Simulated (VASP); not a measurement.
GaCu3, 8 atoms in the cell. Symmetry: P6_3/mmc, No. 194, hexagonal system. The conventional cell has a = 5.154 Å, b = 5.154 Å, c = 4.180 Å, α = 90.00°, β = 90.00°, γ = 120.00°. Around Ga (site symmetry -6m2) lie 12 Cu at 2.57 to 2.58 Å. Cu (site symmetry mm2) has 8 Cu at 2.56 to 2.60 Å and 4 Ga at 2.57 to 2.58 Å as nearest neighbours. The cell comes from a database or a generator and needn't be the stable form of this composition.

```yaml
Program: VASP 6.6.1
Task: single point
Functional: PBE
Dispersion: D3(BJ)
Potentials_or_basis: VASP PAW PBE potentials, release 64 (Ga_d, Cu)
Cutoff: 520 eV
k_mesh: 12 × 12 × 10
Occupations: gaussian, width 0.1 eV
Spin: no spin polarisation
Dipole_correction: no
Further_INCAR_settings: ALGO = Fast; EDIFF = 1e-06; NBANDS = 56
```

Potentials or basis: VASP PAW PBE potentials, release 64 (Ga_d, Cu).

Command:

```sh
$ cat potpaw_PBE.64/Ga_d/POTCAR potpaw_PBE.64/Cu/POTCAR > POTCAR
$ mpirun -np 1 vasp_std > vasp.out
```

Hardware: 1 thread of Intel(R) Xeon(R) 6975P-C (Granite Rapids), with other jobs on the host.

Task: Estimate the wall time of this run.

Result: It took 7.2 min on 1 thread of Intel(R) Xeon(R) 6975P-C (Granite Rapids), with other jobs on the host, peak memory 0.56 GiB. Counts: scf iterations 18, k points 114.
